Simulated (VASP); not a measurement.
# LaAs (Fm-3m) in VASP: notebook, part 2 of 2

VASP 6.6.1. The steps go on from the part before.

## 3. Vibrations by perturbation theory, PBEsol

This run uses another cell than the first one, of 28.53 Å³/atom.

Contents of INCAR:

```
SYSTEM = LaAs
PREC = Accurate
ENCUT = 520
EDIFF = 1E-8
ISMEAR = -1
SIGMA = 0.08
LREAL = .False.
LASPH = .True.
NELM = 60
ALGO = Normal
ISIF = 2
LWAVE = .False.
LCHARG = .False.
GGA = PS
IBRION = 8
NSW = 1
```

Contents of KPOINTS:

```
regular mesh
0
Gamma
  10 10 10
  0 0 0
```

Contents of POSCAR:

```
LaAs
1.0
    0.0000000000      3.0555457492      3.0555457492
    3.0555457492      0.0000000000      3.0555457492
    3.0555457492      3.0555457492      0.0000000000
La As
1 1
Direct
    0.5000000000      0.5000000000      0.5000000000
    0.0000000000      0.0000000000      0.0000000000
```

Potentials or basis: VASP PAW PBE potentials, release 64 (La, As).

The run is started by

```console
$ cat potpaw_PBE.64/La/POTCAR potpaw_PBE.64/As/POTCAR > POTCAR
$ mpirun -np 1 vasp_std > vasp.out
```

OUTCAR:

```text
SYSTEM = LaAs
   PREC = Accurate
   ENCUT = 520
   EDIFF = 1E-8
   ISMEAR = -1
   LREAL = .False.
   LASPH = .True.
   NELM = 60
   ISIF = 2
   GGA = PS
   IBRION = 8
   NSW = 1

 ion  position               nearest neighbor table
   1  0.500  0.500  0.500-   2 3.06   2 3.06   2 3.06   2 3.06   2 3.06   2 3.06
   2  0.000  0.000  0.000-   1 3.06   1 3.06   1 3.06   1 3.06   1 3.06   1 3.06

  LATTYP: Found a face centered cubic cell.
 ALAT       =     6.1110914984

  Lattice vectors:

 A1 = (   0.0000000000,   3.0555457492,   3.0555457492)
 A2 = (   3.0555457492,   0.0000000000,   3.0555457492)
 A3 = (   3.0555457492,   3.0555457492,   0.0000000000)

Analysis of symmetry for initial positions (statically):
=====================================================================
 Subroutine PRICEL returns:
 Original cell was already a primitive cell.

 Routine SETGRP: Setting up the symmetry group for a
 face centered cubic supercell.

[... 586 lines left out ...]

 INTERNAL STRAIN TENSOR  FOR ION    2  DIRECTION 1   (eV/Angst):
 -----------------------------------------------------------------------------
    -0.01193 -0.00000  0.00000
     0.00000  0.00038 -0.00000
    -0.00000 -0.00000  0.00038

 INTERNAL STRAIN TENSOR FOR ION    2 for displacements in x,y,z  (eV/Angst):
          X           Y           Z          XY          YZ          ZX
  --------------------------------------------------------------------------------
  x     0.00000     0.00000     0.00000     0.00000     0.00000     0.00000
  y     0.00000     0.00000     0.00000     0.00000     0.00000     0.00000
  z     0.00000     0.00000     0.00000     0.00000     0.00000     0.00000

 SECOND DERIVATIVES (NOT SYMMETRIZED)
 ------------------------------------
               1X          1Y          1Z          2X          2Y          2Z
  1X    -3.148471    0.000000    0.000000    3.148471    0.000000    0.000000
  1Y     0.000000   -3.148471    0.000000    0.000000    3.148471    0.000000
  1Z     0.000000    0.000000   -3.148471    0.000000    0.000000    3.148471
  2X     3.110415    0.000000    0.000000   -3.110415    0.000000    0.000000
  2Y     0.000000    3.110415    0.000000    0.000000   -3.110415    0.000000
  2Z     0.000000    0.000000    3.110415    0.000000    0.000000   -3.110415

 Eigenvectors and eigenvalues of the dynamical matrix
 ----------------------------------------------------

   1 f  =    3.960601 THz    24.885188 2PiTHz  132.111421 cm-1    16.379721 meV
             X         Y         Z           dx          dy          dz
      3.055546  3.055546  3.055546     0.594281    0.000000    0.000000
      0.000000  0.000000  0.000000    -0.804258    0.000000    0.000000
[... 21 lines left out ...]
   6 f/i=    0.011510 THz     0.072320 2PiTHz    0.383937 cm-1     0.047602 meV
             X         Y         Z           dx          dy          dz
      3.055546  3.055546  3.055546     0.801834   -0.052431    0.033819
      0.000000  0.000000  0.000000     0.592490   -0.038742    0.024990

--------------------------------------------------------------------------------------------------------

 ELASTIC MODULI CONTR FROM IONIC RELAXATION (kBar)
 Direction    XX          YY          ZZ          XY          YZ          ZX
 --------------------------------------------------------------------------------
 XX           0.0000      0.0000      0.0000      0.0000      0.0000      0.0000
 YY           0.0000      0.0000      0.0000      0.0000      0.0000      0.0000
 ZZ           0.0000      0.0000      0.0000      0.0000      0.0000      0.0000
 XY           0.0000      0.0000      0.0000      0.0000      0.0000      0.0000
 YZ           0.0000      0.0000      0.0000      0.0000      0.0000      0.0000
 ZX           0.0000      0.0000      0.0000      0.0000      0.0000      0.0000
 --------------------------------------------------------------------------------
```

Wall time 11 min (1 thread of Oxide Virtual Turin-like, shared host); peak memory 0.32 GiB.

Results:

| Item | Value |
| --- | --- |
| Highest phonon frequency at Γ | 132 cm⁻¹ |

Phonon frequencies in cm⁻¹ (negative: imaginary):
```
              q point        frequencies
(0.000, 0.000, 0.000)  0 0 0 132 132 132
```

Caveat: the PAW data sets were made with another functional, which shifts forces and pressure a little; spin-orbit coupling is left out, which moves the levels of the heavy elements.

## 4. Vibrations by perturbation theory, PBEsol (29.38 Å³/atom)

This run uses another cell than the first one, of 29.38 Å³/atom.

Contents of INCAR:

```
PREC     = Accurate       # precision mode
ENCUT    = 520            # plane-wave cutoff, eV
EDIFF    = 1E-8           # SCF threshold, eV
ISMEAR   = -1             # smearing method
SIGMA    = 0.08           # smearing width, eV
LREAL    = False          # projectors in reciprocal space
LASPH    = True           # aspherical terms in the spheres
NELM     = 80             # most SCF steps
ALGO     = Normal         # electronic algorithm
ISIF     = 2              # what is computed and relaxed
LWAVE    = False          # write WAVECAR
LCHARG   = False          # write CHGCAR
GGA      = PS             # functional
IBRION   = 8              # ionic algorithm
NSW      = 1              # ionic steps
```

Contents of KPOINTS:

```
regular mesh
0
Gamma
  10 10 10
```

Contents of POSCAR:

```
LaAs
1.0
    0.0000000000      3.0858006451      3.0858006451
    3.0858006451      0.0000000000      3.0858006451
    3.0858006451      3.0858006451      0.0000000000
La As
1 1
Direct
    0.5000000000      0.5000000000      0.5000000000
    0.0000000000      0.0000000000      0.0000000000
```

Potentials or basis: VASP PAW PBE potentials, release 64 (La, As).

The run is started by

```console
$ cat potpaw_PBE.64/La/POTCAR potpaw_PBE.64/As/POTCAR > POTCAR
$ mpirun -np 1 vasp_std > vasp.out
```

OUTCAR:

```text
PREC = Accurate
   ENCUT = 520
   EDIFF = 1E-8
   ISMEAR = -1
   LREAL = False
   LASPH = True
   NELM = 80
   ISIF = 2
   GGA = PS
   IBRION = 8
   NSW = 1

 ion  position               nearest neighbor table
   1  0.500  0.500  0.500-   2 3.09   2 3.09   2 3.09   2 3.09   2 3.09   2 3.09
   2  0.000  0.000  0.000-   1 3.09   1 3.09   1 3.09   1 3.09   1 3.09   1 3.09

  LATTYP: Found a face centered cubic cell.
 ALAT       =     6.1716012902

  Lattice vectors:

[... 614 lines left out ...]
               1X          1Y          1Z          2X          2Y          2Z
  1X    -2.767801    0.000000    0.000000    2.767801    0.000000    0.000000
  1Y     0.000000   -2.767801    0.000000    0.000000    2.767801    0.000000
  1Z     0.000000    0.000000   -2.767801    0.000000    0.000000    2.767801
  2X     2.729754    0.000000    0.000000   -2.729754    0.000000    0.000000
  2Y     0.000000    2.729754    0.000000    0.000000   -2.729754    0.000000
  2Z     0.000000    0.000000    2.729754    0.000000    0.000000   -2.729754

 Eigenvectors and eigenvalues of the dynamical matrix
 ----------------------------------------------------

   1 f  =    3.711446 THz    23.319703 2PiTHz  123.800510 cm-1    15.349300 meV
             X         Y         Z           dx          dy          dz
      3.085801  3.085801  3.085801     0.000000    0.594605    0.000000
      0.000000  0.000000  0.000000     0.000000   -0.804018    0.000000
[... 21 lines left out ...]
   6 f/i=    0.012280 THz     0.077157 2PiTHz    0.409612 cm-1     0.050785 meV
             X         Y         Z           dx          dy          dz
      3.085801  3.085801  3.085801     0.000000    0.000000    0.804018
      0.000000  0.000000  0.000000     0.000000    0.000000    0.594605

--------------------------------------------------------------------------------------------------------

 ELASTIC MODULI CONTR FROM IONIC RELAXATION (kBar)
 Direction    XX          YY          ZZ          XY          YZ          ZX
 --------------------------------------------------------------------------------
 XX           0.0000      0.0000      0.0000      0.0000      0.0000      0.0000
 YY           0.0000      0.0000      0.0000      0.0000      0.0000      0.0000
 ZZ           0.0000      0.0000      0.0000      0.0000      0.0000      0.0000
 XY           0.0000      0.0000      0.0000      0.0000      0.0000      0.0000
 YZ           0.0000      0.0000      0.0000      0.0000      0.0000      0.0000
 ZX           0.0000      0.0000      0.0000      0.0000      0.0000      0.0000
 --------------------------------------------------------------------------------
```

OSZICAR:

```text
N       E                     dE             d eps       ncg     rms          rms(c)
DAV:   1     0.132435552498E+03    0.13244E+03   -0.62060E+03  1128   0.174E+03
DAV:   2    -0.243853686926E+01   -0.13487E+03   -0.13140E+03  1608   0.256E+02
DAV:   3    -0.129265537160E+02   -0.10488E+02   -0.10312E+02  1576   0.102E+02
DAV:   4    -0.137153215555E+02   -0.78877E+00   -0.78492E+00  2148   0.201E+01
[... 86 lines left out ...]
RMM:  23    -0.480744376708E-01   -0.58964E-09   -0.30722E-07  5878   0.147E-03    0.386E-06
RMM:  24    -0.480744465754E-01   -0.89047E-08   -0.24724E-07  5900   0.147E-03    0.389E-06
RMM:  25    -0.480744418221E-01    0.47533E-08   -0.14432E-07  5923   0.147E-03    0.409E-06
RMM:  26    -0.480744405570E-01    0.12651E-08   -0.77852E-08  5915   0.147E-03    0.440E-06
 Linear response finished
```

Run time: 10 min. Hardware: 1 thread of Oxide Virtual Turin-like, shared host; peak memory 0.33 GiB.

What came out:

* Highest phonon frequency at Γ: 124 cm⁻¹

Phonon frequencies in cm⁻¹ (negative: imaginary):
| q point | frequencies |
| --- | --- |
| (0.000, 0.000, 0.000) | 0 0 0 124 124 124 |

Caveat: the cell stands under pressure or tension, which shifts response properties; the PAW data sets were made with another functional, which shifts forces and pressure a little; spin-orbit coupling is left out, which moves the levels of the heavy elements.
